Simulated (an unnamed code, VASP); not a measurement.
# SrAlH3 in two plane-wave programs, part 2 of 3

Aim: how closely do two programs agree when they are given the same cell, functional and k mesh? The cell is taken from a series of runs on this material, whose earlier steps may have relaxed, scaled, displaced or heated it; both programs get it as it stands.

VASP 6.6.1 and the unnamed code.

So far: Starting point; the unnamed code: zone-centre phonons, PBEsol.

### Step 3. VASP: zone-centre phonons, PBEsol

Level of this step: PBEsol; plane waves and PAW (Sr_sv, Al, H) (VASP).

The same cell, functional, mesh and smearing now go to VASP, with its own data sets.

Lines of VASP's logs that name or quote its potential files are left out.

Input file INCAR:

```
SYSTEM = SrAlH3
PREC = Accurate
ENCUT = 500
EDIFF = 1E-08
NELM = 120
ISMEAR = 1
SIGMA = 0.2
LREAL = .FALSE.
ALGO = Normal
GGA = PS
NBANDS = 14
LORBIT = 11
LWAVE = .FALSE.
LCHARG = .FALSE.
ISIF = 2
IBRION = 8
LASPH = .TRUE.
GGA_COMPAT = .FALSE.
KPAR = 2
```

Input file POSCAR:

```
SrAlH3
1.0
    4.4956135358      0.0000000000      0.0000000000
    0.0000000000      4.4956135358      0.0000000000
    0.0000000000      0.0000000000      4.4956135358
Sr Al H
1 1 3
Direct
    0.5000000000      0.5000000000      0.5000000000
    0.0000000000      0.0000000000      0.0000000000
    0.0000000000      0.5000000000      0.5000000000
    0.5000000000      0.5000000000      0.0000000000
    0.5000000000      0.0000000000      0.5000000000
```

Input file KPOINTS:

```
Automatic mesh
0
Gamma
8 8 8
0 0 0
```

Potentials, in the order of the species: Sr_sv, Al and H (PBE family, release 64).

Launch:

```bash
> mpirun -np 2 vasp_std
```

What it wrote:

```text
[banner, memory and clock lines left out]
running    2 mpi-ranks, on    1 nodes
 distrk:  each k-point on    1 cores,    2 groups
 distr:  one band on    1 cores,    1 groups

 POSCAR found type information on POSCAR SrAlH
 POSCAR found :  3 types and       5 ions
|                                                                             |
|               ----> ADVICE to this user running VASP <----                  |
|                                                                             |
|     You enforced a specific xc type in the INCAR file but a different       |
|     [... a line on the potential file left out ...]
|     I HOPE YOU KNOW WHAT YOU ARE DOING!                                     |
|                                                                             |

 LDA part: xc-table for (Slater+PW92), standard interpolation
 POSCAR, INCAR and KPOINTS ok, starting setup
 FFT: planning ... GRIDC
 FFT: planning ... GRID_SOFT
 FFT: planning ... GRID
 WAVECAR not read
 entering main loop
       N       E                     dE             d eps       ncg     rms          rms(c)
DAV:   1     0.542038820870E+02    0.54204E+02   -0.63059E+03   988   0.873E+02
DAV:   2    -0.109463293931E+02   -0.65150E+02   -0.59708E+02  1272   0.182E+02
DAV:   3    -0.162178038869E+02   -0.52715E+01   -0.52443E+01  1810   0.437E+01
DAV:   4    -0.162888052042E+02   -0.71001E-01   -0.70975E-01  1258   0.493E+00
DAV:   5    -0.162910911831E+02   -0.22860E-02   -0.22859E-02  1564   0.652E-01    0.279E+01
DAV:   6    -0.144826273562E+02    0.18085E+01   -0.11042E+00  1124   0.590E+00    0.168E+01
DAV:   7    -0.142231355156E+02    0.25949E+00   -0.16816E+00  1190   0.707E+00    0.178E+00
DAV:   8    -0.141808110607E+02    0.42324E-01   -0.46506E-01  1046   0.326E+00    0.263E+00
DAV:   9    -0.141481925768E+02    0.32618E-01   -0.55560E-02  1166   0.145E+00    0.532E-01
DAV:  10    -0.141489522816E+02   -0.75970E-03   -0.76903E-03  1140   0.422E-01    0.164E-01
DAV:  11    -0.141489666986E+02   -0.14417E-04   -0.23033E-04  1490   0.754E-02    0.125E-01
DAV:  12    -0.141489347623E+02    0.31936E-04   -0.20931E-04  1094   0.802E-02    0.934E-02
DAV:  13    -0.141489578318E+02   -0.23070E-04   -0.52555E-05  1214   0.440E-02    0.405E-02
DAV:  14    -0.141489565400E+02    0.12918E-05   -0.38820E-06  1266   0.121E-02    0.192E-02
DAV:  15    -0.141489557878E+02    0.75217E-06   -0.51793E-07  1518   0.560E-03    0.153E-02
DAV:  16    -0.141489551767E+02    0.61104E-06   -0.42253E-07  1582   0.420E-03    0.361E-03
DAV:  17    -0.141489553439E+02   -0.16715E-06   -0.35062E-08  1226   0.161E-03    0.104E-03
DAV:  18    -0.141489553709E+02   -0.26974E-07   -0.60672E-09   832   0.603E-04    0.453E-04
DAV:  19    -0.141489553677E+02    0.32170E-08   -0.14316E-09   748   0.231E-04
   1 F= -.14148955E+02 E0= -.14149263E+02  d E =0.922286E-03
 Linear response reoptimize wavefunctions to high precision
DAV:   1    -0.141489553641E+02    0.35759E-08   -0.66284E-10   876   0.138E-04
DAV:   2    -0.141489553642E+02   -0.80036E-10   -0.24868E-10   718   0.716E-05
 Linear response DOF=           4
 Linear response progress:
  Degree of freedom:   1/  4
       N       E                     dE             d eps       ncg     rms          rms(c)
RMM:   1    -0.298306053461E+00   -0.29831E+00    0.91826E-01  3139   0.487E+00
RMM:   2    -0.299662916192E+00   -0.13569E-02   -0.38513E-02  3597   0.908E-01    0.220E-01
RMM:   3    -0.301118061087E+00   -0.14551E-02   -0.35613E-03  4022   0.289E-01    0.182E-01
RMM:   4    -0.301347087787E+00   -0.22903E-03   -0.48170E-04  4221   0.123E-01    0.511E-02
RMM:   5    -0.301525118874E+00   -0.17803E-03   -0.88062E-05  4522   0.388E-02    0.188E-02
RMM:   6    -0.301620994130E+00   -0.95875E-04   -0.97678E-06  4367   0.168E-02    0.798E-03
RMM:   7    -0.301589796769E+00    0.31197E-04   -0.67732E-06  4591   0.626E-03    0.148E-03
RMM:   8    -0.301583614508E+00    0.61823E-05   -0.71005E-06  4619   0.277E-03    0.343E-04
RMM:   9    -0.301581456916E+00    0.21576E-05   -0.98241E-06  4960   0.138E-03    0.434E-04
RMM:  10    -0.301581479540E+00   -0.22624E-07    0.31958E-07  4788   0.746E-04    0.105E-04
RMM:  11    -0.301580572836E+00    0.90670E-06   -0.17187E-06  5039   0.460E-04    0.234E-05
RMM:  12    -0.301580386070E+00    0.18677E-06    0.58629E-07  5147   0.285E-04    0.204E-05
RMM:  13    -0.301580370893E+00    0.15177E-07   -0.53809E-07  5098   0.198E-04    0.101E-05
RMM:  14    -0.301580337479E+00    0.33415E-07   -0.12114E-07  5132   0.145E-04    0.899E-06
RMM:  15    -0.301580312046E+00    0.25432E-07   -0.73009E-08  4712   0.116E-04    0.182E-05
RMM:  16    -0.301580401368E+00   -0.89322E-07   -0.33967E-08  4751   0.936E-05    0.830E-06
RMM:  17    -0.301580374106E+00    0.27262E-07   -0.34963E-08  4672   0.768E-05    0.662E-06
RMM:  18    -0.301580391045E+00   -0.16938E-07   -0.19026E-08  4335   0.660E-05    0.118E-05
RMM:  19    -0.301580392815E+00   -0.17701E-08   -0.32653E-08  3904   0.587E-05    0.139E-05
 first order change of Fermi-energy  -0.28898E-04
 force on displaced ion       1 direction 1 :  -6.986   0.000  -0.000
 Linear response progress:
  Degree of freedom:   2/  4
       N       E                     dE             d eps       ncg     rms          rms(c)
RMM:   1    -0.679457050171E-02   -0.67946E-02   -0.31042E-03  4694   0.280E-01
RMM:   2    -0.627792999051E-02    0.51664E-03   -0.32863E-04  3751   0.754E-02    0.481E-02
RMM:   3    -0.618388319148E-02    0.94047E-04   -0.47828E-05  3942   0.234E-02    0.273E-02
RMM:   4    -0.607795865737E-02    0.10592E-03   -0.10243E-05  3930   0.137E-02    0.175E-03
RMM:   5    -0.607575359438E-02    0.22051E-05   -0.16546E-06  4180   0.382E-03    0.103E-03
RMM:   6    -0.607328216681E-02    0.24714E-05   -0.27128E-07  4193   0.170E-03    0.467E-04
RMM:   7    -0.607249393688E-02    0.78823E-06   -0.24122E-08  4403   0.637E-04    0.145E-04
RMM:   8    -0.607208471833E-02    0.40922E-06   -0.62353E-08  4593   0.271E-04    0.627E-05
RMM:   9    -0.607207907162E-02    0.56467E-08   -0.34830E-08  4785   0.127E-04    0.357E-05
 first order change of Fermi-energy   0.56112E-04
 force on displaced ion       2 direction 1 :   0.877   0.000  -0.000
 Linear response progress:
  Degree of freedom:   3/  4
       N       E                     dE             d eps       ncg     rms          rms(c)
RMM:   1    -0.157623132308E-01   -0.15762E-01    0.68551E-03  4328   0.556E-01
RMM:   2    -0.159125615926E-01   -0.15025E-03   -0.10086E-03  4173   0.870E-02    0.362E-01
RMM:   3    -0.162684716905E-01   -0.35591E-03   -0.25969E-04  4001   0.552E-02    0.195E-01
RMM:   4    -0.168793350337E-01   -0.61086E-03   -0.98336E-05  3870   0.433E-02    0.105E-02
RMM:   5    -0.169677462825E-01   -0.88411E-04   -0.17037E-05  4292   0.134E-02    0.395E-03
RMM:   6    -0.169796778351E-01   -0.11932E-04   -0.22397E-06  4441   0.474E-03    0.336E-03
RMM:   7    -0.169786020551E-01    0.10758E-05   -0.55347E-07  4419   0.235E-03    0.285E-03
RMM:   8    -0.169840983605E-01   -0.54963E-05    0.18965E-06  4594   0.106E-03    0.332E-04
RMM:   9    -0.169845958926E-01   -0.49753E-06   -0.22698E-06  4754   0.452E-04    0.244E-04
RMM:  10    -0.169849858461E-01   -0.38995E-06    0.10913E-06  4661   0.275E-04    0.890E-05
RMM:  11    -0.169845805954E-01    0.40525E-06   -0.78175E-07  4623   0.143E-04    0.498E-05
RMM:  12    -0.169846262994E-01   -0.45704E-07    0.31317E-07  4782   0.826E-05    0.186E-05
RMM:  13    -0.169846628427E-01   -0.36543E-07   -0.23626E-07  4630   0.470E-05    0.643E-06
RMM:  14    -0.169846649900E-01   -0.21472E-08    0.11007E-07  4269   0.306E-05    0.449E-06
RMM:  15    -0.169846640496E-01    0.94036E-09   -0.69604E-08  4049   0.216E-05    0.424E-06
 first order change of Fermi-energy  -0.12643E-03
 force on displaced ion       3 direction 1 :  -7.118  -0.000   0.000
 Linear response progress:
  Degree of freedom:   4/  4
       N       E                     dE             d eps       ncg     rms          rms(c)
RMM:   1    -0.163046893403E-01   -0.16305E-01   -0.11090E-02  6901   0.423E-01
RMM:   2    -0.159812474522E-01    0.32344E-03   -0.40407E-04  6545   0.950E-02    0.117E-01
RMM:   3    -0.163040789957E-01   -0.32283E-03   -0.90510E-05  6176   0.373E-02    0.594E-02
RMM:   4    -0.169344318243E-01   -0.63035E-03   -0.99317E-05  5981   0.387E-02    0.705E-03
RMM:   5    -0.170148816476E-01   -0.80450E-04   -0.39856E-06  6895   0.950E-03    0.318E-03
RMM:   6    -0.170083593497E-01    0.65223E-05   -0.68443E-07  7226   0.276E-03    0.790E-04
RMM:   7    -0.170091194591E-01   -0.76011E-06   -0.21580E-07  7353   0.142E-03    0.192E-04
RMM:   8    -0.170087874295E-01    0.33203E-06   -0.25790E-08  7615   0.500E-04    0.102E-04
RMM:   9    -0.170084609298E-01    0.32650E-06   -0.25846E-08  7753   0.231E-04    0.529E-05
RMM:  10    -0.170085466596E-01   -0.85730E-07   -0.18661E-08  8072   0.962E-05    0.346E-05
RMM:  11    -0.170085599212E-01   -0.13262E-07   -0.72847E-09  8027   0.551E-05    0.489E-06
RMM:  12    -0.170085697034E-01   -0.97822E-08    0.31222E-09  7958   0.299E-05    0.552E-06
 first order change of Fermi-energy   0.50958E-04
 force on displaced ion       3 direction 2 :   0.000   1.126   0.000
 Linear response finished
```

[end of part 2 of 3]

[Lines on the potential files, build, host, timing and source positions are cut from VASP's logs without a mark.]

[Logs are printed without paths, hosts, clocks, repeated set-up lines and the standing remarks that a program may print on its own settings, such as how far it seeks lower states.]

[Hosts, paths, dates, database ids (printed as entryN), source tags and the programs' standing remarks are cut or masked in the printed files.]

[VASP runs that did not converge can be left out without a line of their own.]
